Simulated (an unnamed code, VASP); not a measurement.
## SiB3 (Imma): VASP beside the unnamed code

Aim: how closely do two programs agree when they are given the same cell, functional and k mesh? Of the first pair: The structure shown is the start of the unnamed-code relaxation below; VASP solves that cell, so the two are compared at the walk's first step.

Calculated with the unnamed code; plane waves, with VASP 6.6.1 beside it; r2SCAN.

**1. The starting structure**

It takes space group Imma (No. 74, orthorhombic). The conventional cell has a = 8.361 Å, b = 12.550 Å, c = 6.206 Å, α = 90.00°, β = 90.00°, γ = 90.00°. Nearest to Si lie 2 B at 2.03 Å and 1 Si at 2.33 Å. Si has 2 B at 1.97 to 2.01 Å and 1 Si at 2.40 Å nearest. Nearest to B lie 5 B at 1.75 to 1.80 Å and 1 Si at 1.97 Å. Nearest to B lie 5 B at 1.75 to 1.85 Å and 1 Si at 2.03 Å. Nearest to B lie 6 B at 1.72 to 1.93 Å. B has 5 B at 1.77 to 1.80 Å and 1 Si at 2.01 Å nearest. Farther neighbours are not listed.

**2. The unnamed code: relaxation, r2SCAN**

The unnamed code runs on its PAW soft_1 files.

The two programs are compared at the cell with which this relaxation starts, whose forces are those of its first step.

input.yaml

```yaml
crystal:
  lattice:
    - [-4.1805985, 6.2750326, 3.1031688]
    - [4.1805985, -6.2750326, 3.1031688]
    - [4.1805985, 6.2750326, -3.1031688]
  atoms:
    - { symbol: Si, position: [0.31392497, 0.33228795, 0.51836298] }
    - { symbol: Si, position: [0.68607503, 0.20443801, 0.01836298] }
    - { symbol: Si, position: [0.84794541, 0.0025186, 0.84542681] }
    - { symbol: Si, position: [0.31392497, 0.79556199, 0.98163702] }
    - { symbol: Si, position: [0.68607503, 0.66771205, 0.48163702] }
    - { symbol: Si, position: [0.65709179, 0.0025186, 0.65457319] }
    - { symbol: Si, position: [0.34290821, 0.9974814, 0.34542681] }
    - { symbol: Si, position: [0.15205459, 0.9974814, 0.15457319] }
    - { symbol: B, position: [0.1492889, 0.72377936, 0.42550954] }
    - { symbol: B, position: [0.11532019, 0.39180775, 0.50185286] }
    - { symbol: B, position: [0.61004511, 0.38653267, 0.00185286] }
    - { symbol: B, position: [0.88467981, 0.60819225, 0.49814714] }
    - { symbol: B, position: [0.8507111, 0.27622064, 0.57449046] }
    - { symbol: B, position: [0.88467981, 0.38653267, 0.27648756] }
    - { symbol: B, position: [0.15359836, 0.48020274, 0.3234167] }
    - { symbol: B, position: [0.65678604, 0.83018166, 0.1765833] }
    - { symbol: B, position: [0.34321396, 0.16981834, 0.8234167] }
    - { symbol: B, position: [0.20173018, 0.27622064, 0.92550954] }
    - { symbol: B, position: [0.61004511, 0.60819225, 0.22351244] }
    - { symbol: B, position: [0.84640164, 0.16981834, 0.32660438] }
    - { symbol: B, position: [0.84640164, 0.51979726, 0.6765833] }
    - { symbol: B, position: [0.11532019, 0.61346733, 0.72351244] }
    - { symbol: B, position: [0.34059632, 0.27129928, 0.06929704] }
    - { symbol: B, position: [0.70200224, 0.27129928, 0.43070296] }
    - { symbol: B, position: [0.65678604, 0.48020274, 0.82660438] }
    - { symbol: B, position: [0.38995489, 0.61346733, 0.99814714] }
    - { symbol: B, position: [0.15359836, 0.83018166, 0.67339562] }
    - { symbol: B, position: [0.65940368, 0.72870072, 0.93070296] }
    - { symbol: B, position: [0.29799776, 0.72870072, 0.56929704] }
    - { symbol: B, position: [0.38995489, 0.39180775, 0.77648756] }
    - { symbol: B, position: [0.79826982, 0.72377936, 0.07449046] }
    - { symbol: B, position: [0.34321396, 0.51979726, 0.17339562] }
basis:
  ecutwfc: 500
  xc_grid: 2
hamiltonian:
  xc: r2scan
  pseudopotentials: { kind: paw, paw: { folder: soft_1 } }
kpoints:
  mp_grid: { grid: [6, 6, 6] }
scf:
  occupations: { method: fermi_dirac, width: 0.01 }
  max_iter: 150
output:
  forces: true
  stress: true
relax:
  f_tol: 0.01
  max_steps: 60
  cell: {}
checkpoint:
  write: "../r2scan.run"
  compress: false
  write_wavefunctions: false
  write_every: 100000
```

Started as:

```bash
$ dft run input.yaml --threads 4 --pin off --max-ram 6594MiB --backend cpu --events-out ev --progress --plain --runs-dir out
```

Numbers of over 12 decimals in the logs are rounded to 6 here.

The log of the run:

```text
Engine: dft, aarch64-unknown-linux-gnu
Pseudopotentials: kind: paw
Pseudopotential: Si, paw, valence charge 4, recommended cutoff 500 eV (meta_gga), soft_1/Si.paw
Pseudopotential: B, paw, valence charge 3, recommended cutoff 500 eV (meta_gga), soft_1/B.paw
Functional definition: r2SCAN
  parameter k0 = 0.174
  parameter k1 = 0.065
  parameter a1 = 4.9479
  exchange = r2scan_x(k0 = k0, k1 = k1, a1 = a1)
  correlation = r2scan_c
Crystal: 32 atoms, lattice volume = 325.627 Å³
Basis set: ecut = 500 eV, 8235 PW (Γ), exchange–correlation on 120×120×120 points (8 copies of the dense FFT grid, shifted against one another)
Bands: 84, of which v1, the nominal top of the filled ones, is band 52 counted from 1 (51 counted from 0)
Symmetry: 8 space group operations
Space group: Imma (ITA 74), of the structure as read, at distance tolerance 6.9e-5 Å
k-points: 46 of 216
Non-local potential: Si, projectors of the file, l = 0: 2, l = 1: 2, l = 2: 1
Non-local potential: B, projectors of the file, l = 0: 2, l = 1: 2, l = 2: 1
PAW form: soft (Blöchl's): semilocal exchange-correlation on the pseudo side does not see the compensation charge
PAW frozen core: Si, regenerated for the run's functional (the file was generated under x = pbe(κ = 0.804, μ = 0.219515), c = pbe(β = 0.066725))
PAW frozen core: B, regenerated for the run's functional (the file was generated under x = pbe(κ = 0.804, μ = 0.219515), c = pbe(β = 0.066725))
PAW one-centre angular grid: Si, 302 points (default); XC on 160 Gauss nodes
PAW one-centre angular grid: B, 302 points (default); XC on 223 of its mesh's 2233 points in the sphere
Initial density: superposition of atomic densities (chi_scale 0.1, normalization cell, long waves kept (reshape's long-wave potential 0.08 eV rms))
Initial wavefunctions: pseudopotential atomic-orbital guess
Functional: x = r2scan, c = r2scan; τ floored in thin density (d = 2e-4 eV/Å³)
SCF iter   1: F=—  HF=-8881.104628 eV  |F-HF|=—  |Δ(HF+E_count)|=         —  Δρ=8.03e-2  dr2=4.62e1  dr2_τ=4.70e0  ethr=3.10e-3  ⟨swp⟩=6.2  Hψ=20739  notcnv=0  defer=398
preconditioner: auto → Resta (q_TF=auto, 2.256 Å⁻¹)  ε∞=4.1  [insulator: Δε(μ)=1.389 eV  Ē_g=11.988 eV  σ=0.010 eV  W_gap=1.00  n_scr=56 (ndim 8)  ℏωp=21.0 eV  f_vac=0.000  D(μ)=0.00/eV (n_scr^D=0)  ε∞_Penn≈4.1]
SCF iter   2: F=—  HF=-8872.187009 eV  |F-HF|=—  |Δ(HF+E_count)|=    8.92e0  Δρ=4.02e-2  dr2=8.42e0  dr2_τ=5.99e-2  ethr=3.10e-3  ⟨swp⟩=3.6  Hψ=7287  notcnv=0  defer=1196
SCF iter   3: F=—  HF=-8871.186123 eV  |F-HF|=—  |Δ(HF+E_count)|=    1.00e0  Δρ=8.84e-3  dr2=3.20e-1  dr2_τ=4.37e-3  ethr=3.10e-3  ⟨swp⟩=3.3  Hψ=5584  notcnv=0  defer=171
automatic band count: iteration 3 solves 61 bands in place of 84: the levels show a gap, and the empty bands left out lie too high to hold charge; the band table lists the bands solved (type scf.n_extra_bands for more)
SCF iter   4: F=—  HF=-8871.208932 eV  |F-HF|=—  |Δ(HF+E_count)|=   2.28e-2  Δρ=1.49e-3  dr2=1.66e-2  dr2_τ=8.09e-4  ethr=3.07e-4  ⟨swp⟩=3.0  Hψ=4648  notcnv=0  defer=125
automatic band count: iteration 4 solves 60 bands in place of 61: the levels show a gap, and the empty bands left out lie too high to hold charge; the band table lists the bands solved (type scf.n_extra_bands for more)
SCF iter   5: F=—  HF=-8871.208109 eV  |F-HF|=—  |Δ(HF+E_count)|=   8.23e-4  Δρ=4.46e-4  dr2=5.66e-4  dr2_τ=2.82e-5  ethr=1.60e-5  ⟨swp⟩=3.0  Hψ=5013  notcnv=0  defer=125
SCF iter   6: F=—  HF=-8871.208454 eV  |F-HF|=—  |Δ(HF+E_count)|=   3.44e-4  Δρ=9.44e-5  dr2=4.07e-5  dr2_τ=1.79e-6  ethr=5.44e-7  ⟨swp⟩=2.0  Hψ=5027  notcnv=0  defer=125
SCF iter   7: F=—  HF=-8871.208532 eV  |F-HF|=—  |Δ(HF+E_count)|=   7.81e-5  Δρ=1.83e-5  dr2=1.64e-6  dr2_τ=1.07e-7  ethr=3.92e-8  ⟨swp⟩=2.0  Hψ=4632  notcnv=0  defer=125
SCF iter   8: F=—  HF=-8871.208532 eV  |F-HF|=—  |Δ(HF+E_count)|=   3.24e-7  Δρ=4.08e-6  dr2=1.21e-7  dr2_τ=5.56e-9  ethr=9.62e-11  ⟨swp⟩=5.0  Hψ=12101  notcnv=0
SCF iter   9: F=-8871.208532 eV  HF=-8871.208532 eV  |F-HF|=1.98e-9  |Δ(HF+E_count)|=   3.31e-9  Δρ=1.00e-6  dr2=3.44e-9  dr2_τ=8.98e-11  ethr=9.62e-11  ⟨swp⟩=4.1  Hψ=9976  notcnv=0
SCF 1 converged in 9 iterations: F = -8871.208532 eV  dr2 = 3.44e-9
  greatest PAW one-centre occupation: 0.650 electrons in one spin orbital (limit 2), on the Si atom at site 7 (counted from 0), in its partial waves of l = 0
relax step   1: F+E_penalty+E_count = -8871.20853218 eV  Δ(F+E_penalty+E_count) = +0.000e0 eV  max|allowed force component| = 4.808e-2 eV/Å  Δτ_max = 0.0000 Å  P = -0.005 GPa  Ω = 325.627 Å³  (9 SCF iters, dr2 threshold 1.00e-7 eV, accepted)
[...]
relax step   3: F+E_penalty+E_count = -8871.20932732 eV  Δ(F+E_penalty+E_count) = -1.478e-4 eV  max|allowed force component| = 4.670e-3 eV/Å  Δτ_max = 0.0009 Å  P = -0.003 GPa  Ω = 325.766 Å³  energy of the carried Pulay correction = -1.470e-5 eV  (5 SCF iters, dr2 threshold 2.29e-8 eV, accepted)
[...]
relax step   4: F+E_penalty+E_count = -8871.20934127 eV  Δ(F+E_penalty+E_count) = -1.395e-5 eV  max|allowed force component| = 4.667e-3 eV/Å  Δτ_max = 0.0000 Å  P = -0.003 GPa  Ω = 325.766 Å³  stress off target by 1.32e-2 GPa  SCF on the basis re-selected at this cell (its energy is not comparable with the rows above)  (4 SCF iters)
basis re-selected at this cell: Δ(F+E_penalty+E_count) = -1.395e-5 eV, ΔP = -0.000 GPa vs the last step (what re-selecting the basis moved, of the pressure what is left beyond the Pulay correction that the steps carried, after the strain that the cell walked since its last selection, with what the two solves' SCF thresholds leave and, on support functions, any second-order correction that the steps lacked; it is no m [...]
SCF converged after 4 iterations
Free energy (F): -8871.209341 eV
Harris-Foulkes:  -8871.209341 eV  (|F-HF|=7.28e-12)
Internal energy: -8871.209341 eV  (E = F + TS)
E sigma→0 (E₀):  -8871.209341 eV
Fermi energy:    7.838718 eV
--- Per-component energies (eV) ---
  E_band       = 163.989887
  E_kinetic    = 1522.293942
  E_local      = -1398.252416  (includes V_loc(G=0)·N_el)
  E_nonlocal   = 363.237085
  E_hartree    = 551.005543
  E_xc         = -1192.832900
  E_vxc        = -1411.613248  (∫ρ·V_xc dr)
  E_paw        = -6058.228649  (= ΣΔE_a)
  E_vpaw       = -77.047798  (= ΣTr[D̂ρ^β])
  E_aug_tail   = 0.000128  (compensation charges beyond the density's cutoff)
  E_vtau       = 63.361081  (kinetic-family band-sum trace: ∫τ·v_τ [+ j·A + Jᵃ·Aᵃ] dr)
  E_ewald      = -2657.377996
  E_core_change = -1.054078  (= ΣΔE_core)
  E_smearing   = -0.000000  (= −TS)
  E_closure    = 0.000000  (closes the sum)
  Σ components = -8871.209341   (vs F -8871.209341, Δ=0.00e0)
--- Forces (eV/Å), atoms counted from 1 ---
  atom   1  Si    -0.00376241     0.00000000     0.00210703
  atom   2  Si    -0.00376241     0.00000000    -0.00210703
  atom   3  Si     0.00000000    -0.00466744     0.00008284
  atom   4  Si     0.00376241    -0.00000000     0.00210703
  atom   5  Si     0.00376241    -0.00000000    -0.00210703
  atom   6  Si    -0.00000000     0.00466744     0.00008284
  atom   7  Si     0.00000000    -0.00466744    -0.00008284
  atom   8  Si    -0.00000000     0.00466744    -0.00008284
  atom   9  B      0.00000000     0.00179690    -0.00098717
  atom  10  B      0.00281049     0.00290068     0.00007533
  atom  11  B      0.00281049     0.00290068    -0.00007533
  atom  12  B     -0.00281049    -0.00290068    -0.00007533
  atom  13  B     -0.00000000    -0.00179690     0.00098717
  atom  14  B      0.00281049    -0.00290068    -0.00007533
  atom  15  B      0.00203538    -0.00036113     0.00174136
  atom  16  B     -0.00203538     0.00036113     0.00174136
  atom  17  B      0.00203538    -0.00036113    -0.00174136
  atom  18  B     -0.00000000     0.00179690     0.00098717
  atom  19  B     -0.00281049     0.00290068    -0.00007533
  atom  20  B      0.00203538     0.00036113    -0.00174136
  atom  21  B     -0.00203538     0.00036113    -0.00174136
  atom  22  B     -0.00281049     0.00290068     0.00007533
  atom  23  B     -0.00000000    -0.00232480     0.00187159
  atom  24  B     -0.00000000     0.00232480     0.00187159
  atom  25  B      0.00203538     0.00036113     0.00174136
  atom  26  B     -0.00281049    -0.00290068     0.00007533
  atom  27  B     -0.00203538    -0.00036113     0.00174136
  atom  28  B      0.00000000     0.00232480    -0.00187159
  atom  29  B      0.00000000    -0.00232480    -0.00187159
  atom  30  B      0.00281049    -0.00290068     0.00007533
  atom  31  B      0.00000000    -0.00179690    -0.00098717
  atom  32  B     -0.00203538    -0.00036113    -0.00174136
  max |Σ_I F_I| component: 5.20e-18 eV/Å
--- Stress (GPa, compression-positive) ---
       -0.007251      -0.000000      -0.000000
       -0.000000       0.011770       0.000000
       -0.000000       0.000000      -0.013175
  P = ⅓ Tr σ = -0.0029 GPa (-0.029 kbar)
--- Relaxed structure (3 steps of the walk, 3 accepted, 1 SCFs on fresh bases) ---
  F+E_penalty+E_count = -8871.20934127 eV   max|allowed force component| = 4.667e-3 eV/Å   (the final SCF, on the basis selected at the relaxed cell)
  cell:  # Å, volume = 325.7662 Å³
    - [-4.181916, 6.276951, 3.102573]
    - [4.181916, -6.276951, 3.102573]
    - [4.181916, 6.276951, -3.102573]
  atoms:
    - { symbol: Si, position: [0.313702, 0.332265, 0.518563] }
    - { symbol: Si, position: [0.686298, 0.204861, 0.018563] }
    - { symbol: Si, position: [0.847988, 0.00252205, 0.845466] }
    - { symbol: Si, position: [0.313702, 0.795139, 0.981437] }
    - { symbol: Si, position: [0.686298, 0.667735, 0.481437] }
    - { symbol: Si, position: [0.657056, 0.00252205, 0.654534] }
    - { symbol: Si, position: [0.342944, 0.997478, 0.345466] }
    - { symbol: Si, position: [0.152012, 0.997478, 0.154534] }
    - { symbol: B, position: [0.149181, 0.723578, 0.425604] }
    - { symbol: B, position: [0.115285, 0.392021, 0.501831] }
    - { symbol: B, position: [0.609809, 0.386546, 0.00183092] }
    - { symbol: B, position: [0.884715, 0.607979, 0.498169] }
    - { symbol: B, position: [0.850819, 0.276422, 0.574396] }
    - { symbol: B, position: [0.884715, 0.386546, 0.276737] }
    - { symbol: B, position: [0.153703, 0.480373, 0.323422] }
    - { symbol: B, position: [0.656951, 0.830281, 0.176578] }
    - { symbol: B, position: [0.343049, 0.169719, 0.823422] }
    - { symbol: B, position: [0.202026, 0.276422, 0.925604] }
    - { symbol: B, position: [0.609809, 0.607979, 0.223263] }
    - { symbol: B, position: [0.846297, 0.169719, 0.326670] }
    - { symbol: B, position: [0.846297, 0.519627, 0.676578] }
    - { symbol: B, position: [0.115285, 0.613454, 0.723263] }
    - { symbol: B, position: [0.340476, 0.271338, 0.069138] }
    - { symbol: B, position: [0.702200, 0.271338, 0.430862] }
    - { symbol: B, position: [0.656951, 0.480373, 0.826670] }
    - { symbol: B, position: [0.390191, 0.613454, 0.998169] }
    - { symbol: B, position: [0.153703, 0.830281, 0.673330] }
    - { symbol: B, position: [0.659524, 0.728662, 0.930862] }
    - { symbol: B, position: [0.297800, 0.728662, 0.569138] }
    - { symbol: B, position: [0.390191, 0.392021, 0.776737] }
    - { symbol: B, position: [0.797974, 0.723578, 0.074396] }
    - { symbol: B, position: [0.343049, 0.519627, 0.173330] }
```

Elapsed: 2.5 min, on 4 threads of Arm Neoverse V1, shared host; peak memory 2.2 GiB.

**3. VASP: single point, r2SCAN, start cell, pair 1**

The same cell, functional, mesh and smearing now go to VASP, with its own data sets.

Lines of VASP's logs that name or quote its potential files are left out.

INCAR

```
SYSTEM = SiB3
PREC = Accurate
ENCUT = 460
EDIFF = 1E-06
NELM = 120
ISMEAR = -1
SIGMA = 0.01
LREAL = Auto
ALGO = Normal
METAGGA = R2SCAN
LASPH = .TRUE.
NBANDS = 76
LORBIT = 11
LWAVE = .FALSE.
LCHARG = .FALSE.
ISIF = 2
GGA_COMPAT = .FALSE.
EFERMI = MIDGAP
LMIXTAU = .TRUE.
KPAR = 4
```

POSCAR

```
SiB3
1.0
   -4.1805990000      6.2750330000      3.1031690000
    4.1805990000     -6.2750330000      3.1031690000
    4.1805990000      6.2750330000     -3.1031690000
Si B
8 24
Direct
    0.3139249349      0.3322879235      0.5183629089
    0.6860749854      0.2044379740      0.0183629089
    0.8479453235      0.0025184946      0.8454267093
    0.3139249349      0.7955619065      0.9816368919
    0.6860749854      0.6677119570      0.4816368919
    0.6570917056      0.0025184946      0.6545730915
    0.3429082147      0.9974813858      0.3454267093
    0.1520545968      0.9974813858      0.1545730915
    0.1492887996      0.7237792446      0.4255094356
    0.1153201802      0.3918077041      0.5018527929
    0.6100450888      0.3865326127      0.0018527929
    0.8846797401      0.6081921764      0.4981470079
    0.8507111207      0.2762206359      0.5744903652
    0.8846797401      0.3865326127      0.2764874443
    0.1535982939      0.4802026580      0.3234166318
    0.6567859465      0.8301815426      0.1765831690
    0.3432139738      0.1698183379      0.8234166318
    0.2017301910      0.2762206359      0.9255094356
    0.6100450888      0.6081921764      0.2235123565
    0.8464016264      0.1698183379      0.3266042844
    0.8464016264      0.5197972225      0.6765831690
    0.1153201802      0.6134672677      0.7235123565
    0.3405962811      0.2712992153      0.0692969463
    0.7020021892      0.2712992153      0.4307028545
    0.6567859465      0.4802026580      0.8266042844
    0.3899548315      0.6134672677      0.9981470079
    0.1535982939      0.8301815426      0.6733955164
    0.6594036392      0.7287006652      0.9307028545
    0.2979977311      0.7287006652      0.5692969463
    0.3899548315      0.3918077041      0.7764874443
    0.7982697293      0.7237792446      0.0744903652
    0.3432139738      0.5197972225      0.1733955164
```

KPOINTS

```
Automatic mesh
0
Gamma
6 6 6
0 0 0
```

The projector-augmented-wave data sets are Si and B (PBE family, release 64).

Started as:

```bash
$ mpirun -np 4 vasp_std
```

The log of the run:

```text
[banner, memory and clock lines left out]
running    4 mpi-ranks, on    1 nodes
[...]
|                                                                             |
|               ----> ADVICE to this user running VASP <----                  |
|                                                                             |
|     You enforced a specific xc type in the INCAR file but a different       |
|     [... a line on the potential file left out ...]
|     I HOPE YOU KNOW WHAT YOU ARE DOING!                                     |
|                                                                             |

 LDA part: xc-table for (None), standard interpolation
 POSCAR, INCAR and KPOINTS ok, starting setup
[...]
entering main loop
       N       E                     dE             d eps       ncg     rms          rms(c)
DAV:   1     0.193856047933E+03    0.19386E+03   -0.43522E+04  6992   0.114E+03
DAV:   2    -0.254235254016E+03   -0.44809E+03   -0.42366E+03  8636   0.215E+02
DAV:   3    -0.278437206841E+03   -0.24202E+02   -0.23886E+02  8704   0.474E+01
DAV:   4    -0.278795362909E+03   -0.35816E+00   -0.35693E+00  8792   0.615E+00
[...]
DAV:  18    -0.247839420306E+03   -0.54772E-05   -0.25082E-06  5740   0.776E-03    0.304E-03
DAV:  19    -0.247839418110E+03    0.21955E-05   -0.65838E-07  4248   0.424E-03    0.144E-03
DAV:  20    -0.247839418112E+03   -0.15061E-08   -0.21355E-07  4168   0.225E-03
   1 F= -.24783942E+03 E0= -.24783942E+03  d E =0.000000E+00
```

Parts of OUTCAR (step 3):

```text
  Total        0.1980285      0.0451322      0.0913768      0.0000000     -0.0000000      0.0000000
  in kB        0.9743573      0.2220635      0.4496001      0.0000000     -0.0000000      0.0000000
  external PRESSURE =       0.5486736 kB  Pullay stress =       0.0000000 kB

 POSITION                                       TOTAL-FORCE (eV/Angst)
 -----------------------------------------------------------------------------------
      2.24384      3.13752      0.39674        -0.002167      0.000000     -0.009402
     -1.93676      3.13752      2.70643        -0.002167     -0.000000      0.009402
     -0.00000     10.61016      0.01563         0.000000     -0.017814     -0.005072
      6.11736      3.13752      0.39674         0.002167      0.000000     -0.009402
      1.93676      3.13752      2.70643         0.002167     -0.000000      0.009402
     -0.00000      8.21494      0.01563        -0.000000      0.017814     -0.005072
      4.18060     -1.93990      3.08754        -0.000000     -0.017814      0.005072
      4.18060     -4.33513      3.08754        -0.000000      0.017814      0.005072
      4.18060     -0.93486      1.38885         0.000000      0.015937     -0.014421
      3.25393      1.41417      0.01637         0.006338     -0.001783     -0.000326
     -0.92667      1.41417      3.08680         0.006338     -0.001783      0.000326
      0.92667      4.86086      3.08680        -0.006338      0.001783      0.000326
     -0.00000      7.20989      1.71432        -0.000000     -0.015937      0.014421
     -0.92667      4.86086      3.08680         0.006338      0.001783      0.000326
[...]
-----------------------------------------------------------------------------------
    total drift:                                0.000672      0.000623      0.000169

  FREE ENERGIE OF THE ION-ELECTRON SYSTEM (eV)
  ---------------------------------------------------
  free  energy   TOTEN  =      -247.8394181118 eV

  energy  without entropy=     -247.8394181118  energy(sigma->0) =     -247.83941811

[... 3 further parts left out ...]
[key lines of the parts left out:]
E-fermi :   5.9737
```

The run ends at a pressure of 0.05 GPa, with forces up to 0.023 eV/Å.

**4. Differences**

Known differences besides the potentials themselves: VASP keeps PBE cores, the unnamed code makes them for the functional; the cutoff is 500 eV in the unnamed code and 460 eV in VASP (PREC = Accurate, projectors in real space). Total energies have different zeros and are not compared.

The largest component of a force difference here is 34 meV/Å.

**5. The unnamed code: relaxation, r2SCAN**

This run makes the geometry at which the two programs are then compared.

The structure compared here is the end of the unnamed-code relaxation.

This is the run of step 2 again, met here at its other cell.

(Part 1 of 2 ends here.)

[Lines on the potential files, build, host, timing and source positions are cut from VASP's logs without a mark.]

[Logs are printed without paths, hosts, clocks, repeated set-up lines and the standing remarks that a program may print on its own settings, such as how far it seeks lower states.]

[Hosts, paths, dates, database ids (printed as entryN), source tags and the programs' standing remarks are cut or masked in the printed files.]

[VASP runs that did not converge can be left out without a line of their own.]
